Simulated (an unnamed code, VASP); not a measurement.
## PbF2 (Fluorocronite): VASP beside the unnamed code

Aim: how closely do two programs agree when they are given the same cell, functional and k mesh? The cell is taken from a series of runs on this material, whose earlier steps may have relaxed, scaled, displaced or heated it; both programs get it as it stands.

Method: plane waves, with VASP 6.6.1 beside it; LDA, spin-orbit coupling, in the unnamed code.

### 1. The starting structure

The structure is cubic, space group Fm-3m (No. 225). Conventional cell: a = 5.927 Å, b = 5.927 Å, c = 5.927 Å, α = 90.00°, β = 90.00°, γ = 90.00°. Pb has 8 F at 2.57 Å nearest. Nearest to F lie 4 Pb at 2.57 Å. Farther neighbours and most contacts between anions are not listed.

### 2. VASP: relaxation of cell and atoms, LDA, spin-orbit coupling

The relaxed volume is the usual yardstick between codes: in a stiff, nearly cubic crystal its relative difference is about their pressure difference at one cell divided by the bulk modulus.

Lines of VASP's logs that name or quote its potential files are left out.

Contents of INCAR:

```
PREC = Accurate ; ENCUT = 600
EDIFF = 1E-6 ; ISMEAR = 0
SIGMA = 0.02 ; LREAL = False
LASPH = True ; NELM = 150
ALGO = Normal ; ISIF = 3
LWAVE = False ; LCHARG = False
MAGMOM = 0 0 0 0 0 0 0 0 0 ; LORBIT = 11
LSORBIT = True ; GGA_COMPAT = False
LORBMOM = True ; GGA = CA
IBRION = 2 ; NSW = 80
EDIFFG = -0.005
```

Contents of POSCAR:

```
PbF2
1.0
    0.0000000000      2.9636600000      2.9636600000
    2.9636600000      0.0000000000      2.9636600000
    2.9636600000      2.9636600000      0.0000000000
Pb F
1 2
Direct
    0.0000000000      0.0000000000      0.0000000000
    0.2500000000      0.2500000000      0.2500000000
    0.7500000000      0.7500000000      0.7500000000
```

Contents of KPOINTS:

```
Automatic mesh
0
Gamma
  6 6 6
```

Potentials, in the order of the species: Pb_d and F (LDA family, release 64).

Run with:

```bash
> mpirun -np 1 vasp_ncl > vasp.out
```

Numbers of over 12 decimals in the logs are rounded to 6 here.

What it wrote:

```text
[banner, memory and clock lines left out]
POSCAR found type information on POSCAR PbF
 POSCAR found :  2 types and       3 ions
 LDA part: xc-table for (Slater(with rela. corr.)+CA(PZ))
 , standard interpolation
 POSCAR, INCAR and KPOINTS ok, starting setup
 FFT: planning ... GRIDC
 FFT: planning ... GRID_SOFT
 FFT: planning ... GRID
 WAVECAR not read
 entering main loop
N       E                     dE             d eps       ncg     rms          rms(c)
DAV:   1     0.391818252662E+03    0.39182E+03   -0.15200E+04  1152   0.198E+03
DAV:   2     0.375329258404E+02   -0.35429E+03   -0.33800E+03  1280   0.531E+02
DAV:   3    -0.151705743826E+02   -0.52704E+02   -0.51391E+02  1332   0.224E+02
DAV:   4    -0.178947793458E+02   -0.27242E+01   -0.27103E+01  1392   0.547E+01
DAV:   5    -0.179752864444E+02   -0.80507E-01   -0.80492E-01  1448   0.923E+00    0.742E+00
DAV:   6    -0.162689717094E+02    0.17063E+01   -0.62668E+00  1644   0.265E+01    0.269E+00
DAV:   7    -0.162331835940E+02    0.35788E-01   -0.47902E-01  1236   0.514E+00    0.145E+00
DAV:   8    -0.162044985910E+02    0.28685E-01   -0.10763E-01  1188   0.383E+00    0.473E-01
DAV:   9    -0.162016579516E+02    0.28406E-02   -0.14618E-02  1612   0.118E+00    0.928E-02
DAV:  10    -0.162019421524E+02   -0.28420E-03   -0.70640E-04  1392   0.329E-01    0.607E-02
DAV:  11    -0.162019739894E+02   -0.31837E-04   -0.44437E-05  1316   0.725E-02    0.135E-02
DAV:  12    -0.162019719650E+02    0.20244E-05   -0.46979E-06  1408   0.389E-02    0.611E-03
DAV:  13    -0.162019731501E+02   -0.11851E-05   -0.49146E-06  1324   0.296E-02    0.321E-03
DAV:  14    -0.162019728552E+02    0.29488E-06   -0.71691E-07   700   0.174E-02
   1 F= -.16201973E+02 E0= -.16201973E+02  d E =-.162020E+02  mag=     0.0000    -0.0000    -0.0000
       N       E                     dE             d eps       ncg     rms          rms(c)
DAV:   1    -0.181313006478E+02   -0.19293E+01   -0.44950E+01  1444   0.967E+01    0.989E+00
DAV:   2    -0.164041608411E+02    0.17271E+01   -0.62555E+00  1212   0.309E+01    0.212E+00
DAV:   3    -0.162653112779E+02    0.13885E+00   -0.45241E-01  1468   0.126E+01    0.855E-01
DAV:   4    -0.162477202910E+02    0.17591E-01   -0.13211E-01  1588   0.570E+00    0.357E-01
DAV:   5    -0.162477074152E+02    0.12876E-04   -0.11781E-02  1584   0.151E+00    0.145E-01
DAV:   6    -0.162477639687E+02   -0.56553E-04   -0.13170E-03  1312   0.342E-01    0.111E-01
DAV:   7    -0.162475140831E+02    0.24989E-03   -0.68006E-04  1584   0.381E-01    0.221E-02
DAV:   8    -0.162475081215E+02    0.59616E-05   -0.10060E-04  1356   0.119E-01    0.104E-02
DAV:   9    -0.162475074064E+02    0.71516E-06   -0.10308E-05  1440   0.382E-02    0.253E-03
DAV:  10    -0.162475073973E+02    0.90608E-08   -0.61849E-07   748   0.694E-03
   2 F= -.16247507E+02 E0= -.16247507E+02  d E =-.455345E-01  mag=     0.0000     0.0000     0.0000
       N       E                     dE             d eps       ncg     rms          rms(c)
DAV:   1    -0.163065661211E+02   -0.59059E-01   -0.14446E+00  1444   0.187E+01    0.169E+00
DAV:   2    -0.162548349078E+02    0.51731E-01   -0.18183E-01  1216   0.526E+00    0.364E-01
DAV:   3    -0.162504903062E+02    0.43446E-02   -0.12401E-02  1420   0.206E+00    0.149E-01
DAV:   4    -0.162498751587E+02    0.61515E-03   -0.41824E-03  1584   0.101E+00    0.561E-02
DAV:   5    -0.162498745127E+02    0.64599E-06   -0.32797E-04  1556   0.265E-01    0.228E-02
DAV:   6    -0.162498763638E+02   -0.18511E-05   -0.38405E-05  1300   0.587E-02    0.170E-02
DAV:   7    -0.162498698449E+02    0.65189E-05   -0.18052E-05  1632   0.682E-02    0.419E-03
DAV:   8    -0.162498694546E+02    0.39029E-06   -0.21171E-06   984   0.167E-02
   3 F= -.16249869E+02 E0= -.16249869E+02  d E =-.478966E-01  mag=    -0.0000     0.0000    -0.0000
[... lines that VASP prints between these steps are left out, but for these:]
 reached required accuracy - stopping structural energy minimisation
```

Parts of OUTCAR (step 2):

```text
 ion  position               nearest neighbor table
   1  0.000  0.000  0.000-   3 2.57   3 2.57   3 2.57   2 2.57   2 2.57   2 2.57   3 2.57   2 2.57

   2  0.250  0.250  0.250-   1 2.57   1 2.57   1 2.57   1 2.57
   3  0.750  0.750  0.750-   1 2.57   1 2.57   1 2.57   1 2.57

The overall configuration has the point symmetry O_h .

----------------------------------------------------------------------------------------

  volume of cell :      52.0613

  direct lattice vectors                    reciprocal lattice vectors
     0.000000000  2.963660000  2.963660000    -0.168710311  0.168710311  0.168710311
     2.963660000  0.000000000  2.963660000     0.168710311 -0.168710311  0.168710311
     2.963660000  2.963660000  0.000000000     0.168710311  0.168710311 -0.168710311

 Following reciprocal coordinates:
            Coordinates               Weight
  0.000000  0.000000  0.000000      1.000000
  0.166667  0.000000  0.000000      8.000000
  0.333333  0.000000  0.000000      8.000000
  0.500000  0.000000  0.000000      4.000000
  0.166667  0.166667  0.000000      6.000000
  0.333333  0.166667  0.000000     24.000000
  0.500000  0.166667  0.000000     24.000000
 -0.333333  0.166667  0.000000     24.000000
 -0.166667  0.166667  0.000000     12.000000
  0.333333  0.333333  0.000000      6.000000
  0.500000  0.333333  0.000000     24.000000
 -0.333333  0.333333  0.000000     12.000000
  0.500000  0.500000  0.000000      3.000000
[...]
19      -1.0122      1.00000
     20      -1.0122      1.00000
     21      -0.8953      1.00000
     22      -0.8953      1.00000
     23       0.1772      1.00000
     24       0.1772      1.00000
     25       0.2696      1.00000
     26       0.2696      1.00000
     27       2.2531      1.00000
     28       2.2531      1.00000
     29       7.3112      0.00000
     30       7.3112      0.00000
     31       8.7080      0.00000
     32       8.7080      0.00000
     33      10.0989      0.00000
     34      10.0989      0.00000
     35      12.4358      0.00000
     36      12.4358      0.00000

 k-point    16 :      -0.3333    0.5000    0.1667
  band No.  band energies     occupation
      1     -18.5851      1.00000
      2     -18.5851      1.00000
      3     -18.5233      1.00000
      4     -18.5233      1.00000
      5     -13.5641      1.00000
      6     -13.5641      1.00000
      7     -13.4913      1.00000
      8     -13.4913      1.00000
      9     -11.0268      1.00000
     10     -11.0268      1.00000
     11     -10.9715      1.00000
     12     -10.9715      1.00000
     13     -10.9005      1.00000
     14     -10.9005      1.00000
     15      -4.6275      1.00000
     16      -4.6275      1.00000
     17      -2.0686      1.00000
     18      -2.0686      1.00000
     19      -1.4433      1.00000
     20      -1.4433      1.00000
     21      -0.3425      1.00000
     22      -0.3425      1.00000
     23       0.2684      1.00000
     24       0.2684      1.00000
     25       0.4104      1.00000
     26       0.4104      1.00000
     27       2.2468      1.00000
     28       2.2468      1.00000
     29       7.0002      0.00000
     30       7.0002      0.00000
     31       9.0913      0.00000
     32       9.0913      0.00000
     33       9.8934      0.00000
     34       9.8934      0.00000
     35      11.8433      0.00000
     36      11.8433      0.00000

------------------------ aborting loop because EDIFF is reached ----------------------------------------

  FORCE on cell =-STRESS in cart. coord.  units (eV):
  Direction    XX          YY          ZZ          XY          YZ          ZX
  --------------------------------------------------------------------------------------
  augment   156.37469   156.37469   156.37469    -0.00004    -0.00004    -0.00004
  -------------------------------------------------------------------------------------
  Total       -0.0055601     -0.0055601     -0.0055601     -0.0000000      0.0000000      0.0000000
  in kB       -0.1819245     -0.1819245     -0.1819245     -0.0000000      0.0000000      0.0000000
  external PRESSURE =      -0.1819245 kB  Pullay stress =       0.0000000 kB

 VOLUME and BASIS-vectors are now :
 -----------------------------------------------------------------------------
  energy-cutoff  :      600.00
  volume of cell :       48.97
      direct lattice vectors                 reciprocal lattice vectors
     0.000000000  2.903732478  2.903732478    -0.172192171  0.172192171  0.172192171
     2.903732478 -0.000000000  2.903732478     0.172192171 -0.172192171  0.172192171
     2.903732478  2.903732478  0.000000000     0.172192171  0.172192171 -0.172192171

 POSITION                                       TOTAL-FORCE (eV/Angst)
 -----------------------------------------------------------------------------------
      0.00000      0.00000      0.00000         0.000000     -0.000000      0.000000
      1.45187      1.45187      1.45187        -0.000000     -0.000000      0.000000
      4.35560      4.35560      4.35560         0.000000      0.000000     -0.000000
 -----------------------------------------------------------------------------------
    total drift:                                0.000000      0.000000      0.000000

  FREE ENERGIE OF THE ION-ELECTRON SYSTEM (eV)
  ---------------------------------------------------
  free  energy   TOTEN  =       -16.2498694546 eV

  energy  without entropy=      -16.2498694546  energy(sigma->0) =      -16.24986945

 reached required accuracy - stopping structural energy minimisation

 orbital moment (x)

 # of ion     p       d       tot
 ----------------------------------------
  1        -0.000  -0.000  -0.000
  2        -0.000   0.000  -0.000
  3        -0.000   0.000  -0.000
 ----------------------------------------
           -0.000  -0.000  -0.000

 orbital moment (y)

 # of ion     p       d       tot
 ----------------------------------------
  1        -0.000   0.000  -0.000
  2         0.000   0.000   0.000
  3        -0.000   0.000  -0.000
 ----------------------------------------
            0.000   0.000   0.000

 orbital moment (z)

 # of ion     p       d       tot
 ----------------------------------------
  1         0.000   0.000   0.000
  2        -0.000   0.000  -0.000
  3         0.000   0.000   0.000
 ----------------------------------------
           -0.000   0.000   0.000

 Spin-Orbit-Coupling matrix elements

 Ion:    1  E_soc:     -0.5804121
 l=   1
     0.0000000    -0.0298756    -0.0298756
    -0.0298756     0.0000000    -0.0298756
    -0.0298756    -0.0298756     0.0000000
 l=   2
     0.0000000    -0.0132163     0.0000000    -0.0132163    -0.0536434
    -0.0132163     0.0000000    -0.0402326    -0.0132163    -0.0134109
     0.0000000    -0.0402326     0.0000000    -0.0402326     0.0000000
    -0.0132163    -0.0132163    -0.0402326     0.0000000    -0.0134109
    -0.0536434    -0.0134109     0.0000000    -0.0134109     0.0000000
 l=   3
     0.0000000     0.0000000     0.0000000     0.0000000     0.0000000     0.0000000     0.0000000
     0.0000000     0.0000000     0.0000000     0.0000000     0.0000000     0.0000000     0.0000000
     0.0000000     0.0000000     0.0000000     0.0000000     0.0000000     0.0000000     0.0000000
     0.0000000     0.0000000     0.0000000     0.0000000     0.0000000     0.0000000     0.0000000
     0.0000000     0.0000000     0.0000000     0.0000000     0.0000000     0.0000000     0.0000000
     0.0000000     0.0000000     0.0000000     0.0000000     0.0000000     0.0000000     0.0000000
     0.0000000     0.0000000     0.0000000     0.0000000     0.0000000     0.0000000     0.0000000

 Ion:    2  E_soc:     -0.0009790
 l=   1
     0.0000000    -0.0001632    -0.0001632
    -0.0001632     0.0000000    -0.0001632
    -0.0001632    -0.0001632     0.0000000
 l=   2
     0.0000000     0.0000000     0.0000000     0.0000000     0.0000000
     0.0000000     0.0000000     0.0000000     0.0000000     0.0000000
     0.0000000     0.0000000     0.0000000     0.0000000     0.0000000
     0.0000000     0.0000000     0.0000000     0.0000000     0.0000000
     0.0000000     0.0000000     0.0000000     0.0000000     0.0000000
 l=   3
     0.0000000     0.0000000     0.0000000     0.0000000     0.0000000     0.0000000     0.0000000
     0.0000000     0.0000000     0.0000000     0.0000000     0.0000000     0.0000000     0.0000000
     0.0000000     0.0000000     0.0000000     0.0000000     0.0000000     0.0000000     0.0000000
     0.0000000     0.0000000     0.0000000     0.0000000     0.0000000     0.0000000     0.0000000
     0.0000000     0.0000000     0.0000000     0.0000000     0.0000000     0.0000000     0.0000000
     0.0000000     0.0000000     0.0000000     0.0000000     0.0000000     0.0000000     0.0000000
     0.0000000     0.0000000     0.0000000     0.0000000     0.0000000     0.0000000     0.0000000

 Ion:    3  E_soc:     -0.0009790
 l=   1
     0.0000000    -0.0001632    -0.0001632
    -0.0001632     0.0000000    -0.0001632
    -0.0001632    -0.0001632     0.0000000
 l=   2
     0.0000000     0.0000000     0.0000000     0.0000000     0.0000000
     0.0000000     0.0000000     0.0000000     0.0000000     0.0000000
     0.0000000     0.0000000     0.0000000     0.0000000     0.0000000
     0.0000000     0.0000000     0.0000000     0.0000000     0.0000000
     0.0000000     0.0000000     0.0000000     0.0000000     0.0000000
 l=   3
     0.0000000     0.0000000     0.0000000     0.0000000     0.0000000     0.0000000     0.0000000
     0.0000000     0.0000000     0.0000000     0.0000000     0.0000000     0.0000000     0.0000000
     0.0000000     0.0000000     0.0000000     0.0000000     0.0000000     0.0000000     0.0000000
     0.0000000     0.0000000     0.0000000     0.0000000     0.0000000     0.0000000     0.0000000
     0.0000000     0.0000000     0.0000000     0.0000000     0.0000000     0.0000000     0.0000000
     0.0000000     0.0000000     0.0000000     0.0000000     0.0000000     0.0000000     0.0000000
     0.0000000     0.0000000     0.0000000     0.0000000     0.0000000     0.0000000     0.0000000

 total charge
# of ion       s       p       d       tot
------------------------------------------
    1        1.549   0.329   9.871  11.750
    2        1.731   4.309   0.000   6.040
    3        1.731   4.309   0.000   6.040
--------------------------------------------------
tot          5.011   8.947   9.871  23.829

 magnetization (x)
# of ion       s       p       d       tot
------------------------------------------
    1       -0.000   0.000  -0.000  -0.000
    2       -0.000  -0.000   0.000  -0.000
    3       -0.000   0.000   0.000   0.000
--------------------------------------------------
tot         -0.000   0.000  -0.000   0.000

 magnetization (y)
# of ion       s       p       d       tot
------------------------------------------
    1        0.000   0.000  -0.000   0.000
    2        0.000   0.000   0.000   0.000
    3       -0.000   0.000   0.000   0.000
--------------------------------------------------
tot          0.000   0.000  -0.000   0.000

 magnetization (z)
# of ion       s       p       d       tot
------------------------------------------
    1        0.000  -0.000   0.000  -0.000
    2        0.000   0.000   0.000   0.000
    3        0.000   0.000   0.000   0.000
--------------------------------------------------
tot          0.000   0.000   0.000   0.000
```

VASP adds spin-orbit coupling inside the spheres on scalar-relativistic partial waves, which describe the 6p1/2 states imperfectly, so such gaps can be off by a tenth of an eV or more.

(Continued in part 2 of 2.)

[Lines on the potential files, build, host, timing and source positions are cut from VASP's logs without a mark.]

[Logs are printed without paths, hosts, clocks, repeated set-up lines and the standing remarks that a program may print on its own settings, such as how far it seeks lower states.]

[Hosts, paths, dates, database ids (printed as entryN), source tags and the programs' standing remarks are cut or masked in the printed files.]

[VASP runs that did not converge can be left out without a line of their own.]
